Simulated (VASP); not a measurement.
# A few sheets of InSe2: what the settings do to the level below the vacuum

Aim: find which settings matter for a slab model of a few sheets of InSe2, and what they cost.

Main program and level: VASP 6.6.1; PBEsol; plane waves and PAW (Se, In), in the first sound run; inputs show where later runs differ.

**1. Set-up**

The cell holds 6 atoms: 4 Se and 2 In. Its edges and angles: a = 3.895 Å, b = 3.895 Å, c = 21.801 Å, α = 90.0°, β = 90.0°, γ = 90.0°. It derives from InSe2. A few sheets cut from a layered arrangement of the crystal. Vacuum lies along c.

Structure file:

```xyz
6
Lattice="3.8949 0.0000 0.0000 0.0000 3.8949 0.0000 0.0000 0.0000 21.8006" Properties=species:S:1:pos:R:3
Se    1.9474    1.9474   14.3006
Se    0.0000    0.0000   14.3006
Se    1.9474    0.0000   10.7754
Se    0.0000    1.9474    8.1996
In    0.0000    1.9474   11.4750
In    1.9474    0.0000    7.5000
```

**2. The base run**

The base run sets the number that all others are held against.

INCAR

```
SYSTEM = InSe2
PREC = Normal
ENCUT = 350
EDIFF = 1E-06
NELM = 120
ISMEAR = 0
SIGMA = 0.05
LREAL = .FALSE.
ALGO = Normal
GGA = PS
NBANDS = 21
LORBIT = 11
LWAVE = .FALSE.
LCHARG = .FALSE.
KPAR = 4
IDIPOL = 3
LDIPOL = .TRUE.
DIPOL = 0.5 0.5 0.509
LVHAR = .TRUE.
LVACPOTAV = .TRUE.
NEDOS = 1500
```

POSCAR

```
InSe2
1.0
    3.8948930000      0.0000000000      0.0000000000
    0.0000000000      3.8948930000      0.0000000000
    0.0000000000      0.0000000000     21.8006241621
Se In
4 2
Direct
    0.5000000000      0.5000000000      0.6559731530
    0.0000000000      0.0000000000      0.6559731530
    0.5000000000      0.0000000000      0.4942694660
    0.0000000000      0.5000000000      0.3761192530
    0.0000000000      0.5000000000      0.5263618710
    0.5000000000      0.0000000000      0.3440268470
```

KPOINTS

```
Automatic mesh
0
Gamma
7 7 1
0 0 0
```

Potentials, in the order of the species: Se and In (PBE family, release 64).

Run with:

```bash
$ mpirun -np 4 vasp_std
```

The log of the run:

```text
[banner, memory and clock lines left out]
running    4 mpi-ranks, on    1 nodes
 distrk:  each k-point on    1 cores,    4 groups
 distr:  one band on    1 cores,    1 groups

 POSCAR found type information on POSCAR SeIn
 POSCAR found :  2 types and       6 ions
|                                                                             |
|               ----> ADVICE to this user running VASP <----                  |
|                                                                             |
|     You enforced a specific xc type in the INCAR file but a different       |
|     [... a line on the potential file left out ...]
|     I HOPE YOU KNOW WHAT YOU ARE DOING!                                     |
|                                                                             |

 LDA part: xc-table for (Slater+PW92), standard interpolation
 POSCAR, INCAR and KPOINTS ok, starting setup
 FFT: planning ... GRIDC
 FFT: planning ... GRID_SOFT
 FFT: planning ... GRID
 WAVECAR not read
 entering main loop
       N       E                     dE             d eps       ncg     rms          rms(c)
DAV:   1     0.174933033567E+03    0.17493E+03   -0.80682E+03   428   0.771E+02
DAV:   2     0.467716185144E+00   -0.17447E+03   -0.16985E+03   626   0.163E+02
DAV:   3    -0.220124896357E+02   -0.22480E+02   -0.22187E+02   503   0.659E+01
DAV:   4    -0.227078139725E+02   -0.69532E+00   -0.68763E+00   542   0.134E+01
DAV:   5    -0.227260648622E+02   -0.18251E-01   -0.18209E-01   532   0.201E+00    0.704E+00
DAV:   6    -0.225683274836E+02    0.15774E+00   -0.58462E+00   538   0.580E+00    0.467E+00
DAV:   7    -0.232767512981E+02   -0.70842E+00   -0.24783E+01   592   0.121E+01    0.465E+00
DAV:   8    -0.221976949820E+02    0.10791E+01   -0.26184E+00   508   0.562E+00    0.144E+00
DAV:   9    -0.220941034389E+02    0.10359E+00   -0.29512E-01   560   0.250E+00    0.802E-01
DAV:  10    -0.220733369107E+02    0.20767E-01   -0.52015E-01   555   0.175E+00    0.649E-01
DAV:  11    -0.220672493924E+02    0.60875E-02   -0.40844E-01   490   0.126E+00    0.548E-01
DAV:  12    -0.220564357376E+02    0.10814E-01   -0.61948E-03   510   0.407E-01    0.261E-01
DAV:  13    -0.220538649617E+02    0.25708E-02   -0.21051E-03   531   0.189E-01    0.507E-02
DAV:  14    -0.220536777091E+02    0.18725E-03   -0.15510E-03   544   0.117E-01    0.106E-01
DAV:  15    -0.220534282711E+02    0.24944E-03   -0.21292E-03   480   0.108E-01    0.483E-02
DAV:  16    -0.220535518367E+02   -0.12357E-03   -0.74082E-04   521   0.753E-02    0.811E-02
DAV:  17    -0.220536694725E+02   -0.11764E-03   -0.11483E-03   507   0.110E-01    0.915E-02
DAV:  18    -0.220536042151E+02    0.65257E-04   -0.21500E-04   478   0.637E-02    0.156E-02
DAV:  19    -0.220537079465E+02   -0.10373E-03   -0.35278E-05   478   0.270E-02    0.768E-03
DAV:  20    -0.220537908554E+02   -0.82909E-04   -0.16599E-05   519   0.164E-02    0.177E-02
DAV:  21    -0.220538398910E+02   -0.49036E-04   -0.47941E-06   502   0.775E-03    0.204E-02
DAV:  22    -0.220538603531E+02   -0.20462E-04   -0.99720E-06   476   0.125E-02    0.235E-03
DAV:  23    -0.220538657835E+02   -0.54304E-05   -0.14099E-06   392   0.477E-03    0.711E-03
DAV:  24    -0.220538720844E+02   -0.63009E-05   -0.86205E-07   362   0.417E-03    0.693E-04
DAV:  25    -0.220538808392E+02   -0.87548E-05   -0.49071E-07   369   0.220E-03    0.208E-03
DAV:  26    -0.220538829611E+02   -0.21219E-05   -0.97429E-08   325   0.132E-03    0.425E-04
DAV:  27    -0.220538860058E+02   -0.30447E-05   -0.86377E-08   324   0.867E-04    0.316E-04
DAV:  28    -0.220538868292E+02   -0.82341E-06   -0.25408E-08   300   0.505E-04
|                                                                             |
|           W    W    AA    RRRRR   N    N  II  N    N   GGGG   !!!           |
|           W    W   A  A   R    R  NN   N  II  NN   N  G    G  !!!           |
|           W    W  A    A  R    R  N N  N  II  N N  N  G       !!!           |
|           W WW W  AAAAAA  RRRRR   N  N N  II  N  N N  G  GGG   !            |
|           WW  WW  A    A  R   R   N   NN  II  N   NN  G    G                |
|           W    W  A    A  R    R  N    N  II  N    N   GGGG   !!!           |
|                                                                             |
|     Did not find any points to average over, which means that no vacuum     |
|     field-free region was found. Please increase the size of  your cell     |
|     in the dimension of the dipole correction to obtain accurate            |
|     workfunction values.                                                    |
|                                                                             |

   1 F= -.22053887E+02 E0= -.22048764E+02  d E =-.102461E-01
```

It took 28 s on 4 MPI ranks of AMD EPYC 7R43, shared host; peak memory 0.64 GiB; 1.8 min of CPU time.

The logs omit lines about the potential files and the build; timing stands in the text.

Parts of OUTCAR (step 2):

```text
ion  position               nearest neighbor table
   1  0.500  0.500  0.656-   2 2.75   2 2.75   2 2.75   2 2.75
   2  0.000  0.000  0.656-   1 2.75   1 2.75   1 2.75   1 2.75
   3  0.500  0.000  0.494-   5 2.84   5 2.84   5 2.84   5 2.84   6 3.28
   4  0.000  0.500  0.376-   6 2.84   6 2.84   6 2.84   6 2.84   5 3.28
   5  0.000  0.500  0.526-   3 2.84   3 2.84   3 2.84   3 2.84   4 3.28
   6  0.500  0.000  0.344-   4 2.84   4 2.84   4 2.84   4 2.84   3 3.28

  LATTYP: Found a simple tetragonal cell.
 ALAT       =     3.8948930000
 C/A-ratio  =     5.5972331363

 Subroutine GETGRP returns: Found  8 space group operations
 (whereof  4 operations were pure point group operations)

The static configuration has the point symmetry C_2v.
 The point group associated with its full space group is C_4v.

 Found     10 irreducible k-points:

   k-points           NKPTS =     10   k-points in BZ     NKDIM =     10   number of bands    NBANDS=     21

   dimension x,y,z NGX =    18 NGY =   18 NGZ =  100
   dimension x,y,z NGXF=    36 NGYF=   36 NGZF=  200

   ENCUT  =  350.0 eV  25.72 Ry    5.07 a.u.   5.94  5.94 33.26*2*pi/ulx,y,z

   NELECT =      30.0000    total number of electrons

 k-points in reciprocal lattice and weights: Automatic mesh
   0.00000000  0.00000000  0.00000000       0.020
   0.14285714  0.00000000  0.00000000       0.082
   0.28571429  0.00000000  0.00000000       0.082
   0.42857143  0.00000000  0.00000000       0.082
   0.14285714  0.14285714  0.00000000       0.082
   0.28571429  0.14285714  0.00000000       0.163
   0.42857143  0.14285714  0.00000000       0.163
   0.28571429  0.28571429  0.00000000       0.082
   0.42857143  0.28571429  0.00000000       0.163
   0.42857143  0.42857143  0.00000000       0.082

 dipolmoment           0.000000      0.000000      0.156686 electrons x Angstroem

 average (electrostatic) potential at core
       1 -59.3224       2 -59.3224       3 -58.8007       4 -58.9935       5 -43.1921
       6 -43.2123

 E-fermi :  -0.6908

 k-point     1 :       0.0000    0.0000    0.0000
  band No.  band energies     occupation
    ...
     10      -3.2899      2.00000
     11      -3.2899      2.00000
     12      -2.7223      2.00000
     13      -2.5410      2.00000
     14      -2.5410      2.00000
     15      -0.2731      0.00000
     16      -0.1698      0.00000
     17       0.7252      0.00000
     18       2.2312      0.00000
     19       2.2312      0.00000
    ...

 k-point     2 :       0.1429    0.0000    0.0000
  band No.  band energies     occupation
    ...
     10      -3.7456      2.00000
     11      -3.1152      2.00000
     12      -2.6730      2.00000
     13      -2.3908      2.00000
     14      -1.1562      2.00000
     15      -0.4479      0.00000
     16      -0.1277      0.00000
     17       0.8752      0.00000
     18       1.3981      0.00000
     19       1.5258      0.00000
    ...

 k-point     3 :       0.2857    0.0000    0.0000
  band No.  band energies     occupation
    ...
     10      -3.5101      2.00000
     11      -2.6438      2.00000
     12      -2.3251      2.00000
     13      -2.0307      2.00000
     14      -1.3049      2.00000
     15      -0.4783      0.00000
     16      -0.1876      0.00000
     17      -0.0100      0.00000
     18       0.3267      0.00000
     19       1.5721      0.00000
    ...

  Total       -3.4790962     -3.4790962     -2.3933215      0.0000000      0.0000000      0.0000000
  in kB      -16.8545449    -16.8545449    -11.5944895      0.0000000      0.0000000      0.0000000
  external PRESSURE =     -15.1011931 kB  Pullay stress =       0.0000000 kB

  energy-cutoff  :      350.00
  volume of cell :      330.72
      direct lattice vectors                 reciprocal lattice vectors
     3.894893000  0.000000000  0.000000000     0.256746463  0.000000000  0.000000000
     0.000000000  3.894893000  0.000000000     0.000000000  0.256746463  0.000000000
     0.000000000  0.000000000 21.800624162     0.000000000  0.000000000  0.045870246

 POSITION                                       TOTAL-FORCE (eV/Angst)
 -----------------------------------------------------------------------------------
      1.94745      1.94745     14.30062         0.000000      0.000000     -0.156313
      0.00000      0.00000     14.30062         0.000000      0.000000     -0.156313
      1.94745      0.00000     10.77538         0.000000      0.000000     -0.183717
      0.00000      1.94745      8.19963         0.000000      0.000000     -0.518212
      0.00000      1.94745     11.47502         0.000000      0.000000      0.180386
      1.94745      0.00000      7.50000         0.000000      0.000000      0.834169
 -----------------------------------------------------------------------------------
    total drift:                                0.000000      0.000000      0.000225

  FREE ENERGIE OF THE ION-ELECTRON SYSTEM (eV)
  ---------------------------------------------------
  free  energy   TOTEN  =       -22.0538868292 eV

  energy  without entropy=      -22.0436407060  energy(sigma->0) =      -22.04876377

 vacuum level on the upper side and lower side of the slab         4.773         2.904

 total charge
# of ion       s       p       d       tot
------------------------------------------
    1        1.523   2.089   0.041   3.653
    2        1.523   2.089   0.041   3.653
    3        1.482   2.271   0.023   3.776
    4        1.486   2.265   0.023   3.774
    5        1.241   0.837   0.167   2.246
    6        1.327   0.817   0.141   2.286
--------------------------------------------------
tot          8.582  10.368   0.436  19.387

[... 3 further parts left out ...]
```

The PAW data sets were made with PBE, which is usual practice but a small mismatch for other functionals. The data set In keeps the semicore shell frozen, which is cheaper and a little less accurate.

Numbers from this step:

| Property | Result |
| --- | --- |
| electronic cycles | 28 |
| electrons | 30 |
| free energy (TOTEN) | -22.05 eV |
| energy at zero smearing | -22.05 eV |
| Fermi energy | -0.6908 eV |
| labelled metallic, from the levels on this mesh | yes |
| dipole moment | 0, 0, 0.1567 e·Å |
| vacuum levels | 4.773, 2.904 eV |
| work functions of the upper and lower face | 5.464, 3.595 eV |
| highest filled level below the vacuum | 5.464 eV |

Zero at the Fermi level. Table of planar average of the electrostatic potential by height:

```csv
height (Å),planar average of the electrostatic potential (eV)
0,4.89
1,3.60
2,3.60
3,3.59
4,3.59
5,3.55
6,3.00
7,-3.80
8,-11.6
9,0.792
10,0.568
11,-11.6
12,-3.36
13,3.05
14,-12.6
15,-3.75
16,5.04
17,5.44
18,5.46
19,5.46
20,5.46
21,5.46
```

Density of states in the PAW spheres, an atom over height of the layer and energy from the Fermi level.

Ten even steps from '_' (0.00 states/eV) to '@' (1.03 states/eV), each cell a mean:
```
++++::::++
==::____--
........::
..__..----
==**@@::##
::++%%::==
::****--==
::++++::--
--**--::--
--==----==
::==----::
..----::--
........::
--..__..==
::....--__
++::::==::
++::::++..
==....++__
--..__::__
__________
__________
__________
```
Columns: height of the layer (Å) from 7.5 to 14.3 (not evenly spaced); rows upwards: energy from the Fermi level (eV) from -7.9 to 0.5.

Force by atom:

```csv
atom,x (eV/Å),y (eV/Å),z (eV/Å),size
Se1,0.000,0.000,-0.156,0.156
Se2,0.000,0.000,-0.156,0.156
Se3,0.000,0.000,-0.184,0.184
Se4,0.000,0.000,-0.518,0.518
In5,0.000,0.000,0.180,0.180
In6,0.000,0.000,0.834,0.834
```

The highest filled level lies 5.46 eV below the vacuum at the upper face.

Only the dipole across the slab is computed (IDIPOL = 3); zeros along the plane are no results.

The map of layer states is cut here 0.5 eV above the Fermi level, so it leaves out the states above that.

VASP counts the dipole in electrons times Å, so a positive number points the physical dipole along −c.

[end of part 1 of 5]

[Lines on the potential files, build, host, timing and source positions are cut from VASP's logs without a mark.]

[Logs are printed without paths, hosts, clocks, repeated set-up lines and the standing remarks that a program may print on its own settings, such as how far it seeks lower states.]

[Hosts, paths, dates, database ids (printed as entryN), source tags and the programs' standing remarks are cut or masked in the printed files.]

[In band tables of VASP the shares of atoms and orbitals are scaled to a sum of 1 inside the atoms' spheres.]

[Runs that stopped without an error message from VASP are left out.]
